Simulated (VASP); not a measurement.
A run of VASP 6.6.1 is set up as follows.

The input INCAR:

```
SYSTEM = Sr2SeS
PREC = Accurate
ENCUT = 520
EDIFF = 1E-6
ISMEAR = 0
SIGMA = 0.05
LREAL = .False.
LASPH = .True.
NELM = 100
ALGO = Normal
ISIF = 2
LWAVE = .False.
LCHARG = .False.
GGA = PS
NBANDS = 24
```

Contents of KPOINTS:

```
Automatic mesh
0
Gamma
  9 9 9
  0 0 0
```

POSCAR

```
Sr2SeS
1.0
    2.3524050986      1.3581617169      7.6919462744
   -2.3524050986      1.3581617169      7.6919462744
    0.0000000000     -2.7163234339      7.6919462744
Sr Se S
2 1 1
Direct
    0.2471840700      0.2471840700      0.2471840700
    0.7528159300      0.7528159300      0.7528159300
    0.0000000000      0.0000000000      0.0000000000
    0.5000000000      0.5000000000      0.5000000000
```

Potentials or basis: VASP PAW PBE potentials, release 64 (Sr_sv, Se, S).

The run is started by

```sh
$ cat potpaw_PBE.64/Sr_sv/POTCAR potpaw_PBE.64/Se/POTCAR potpaw_PBE.64/S/POTCAR > POTCAR
$ mpirun -np 1 vasp_std > vasp.out
```

Task: What does it give for the band gap on the k mesh?

Result: 2.02 eV, direct.

Task: Predict the pressure.

Result: -7.3 GPa.

Forces in eV/Å, atoms in the order of the input:
```
Sr   0.000  0.000  0.047
Sr   0.000  0.000 -0.047
Se   0.000  0.000  0.000
S    0.000  0.000  0.000
```

Caveat: the cell differs from its parent crystal (strain +0.080 along x and y, +0.080 along z); the PAW data sets were made with another functional, which shifts forces and pressure a little. A k mesh can miss the band edges.

The PBEsol single point behind this (4 atoms in its input) took 9.3 min (wall time) on one MPI rank of AMD EPYC 9R45 (Zen 5). The host was shared with other jobs, which can slow a run.
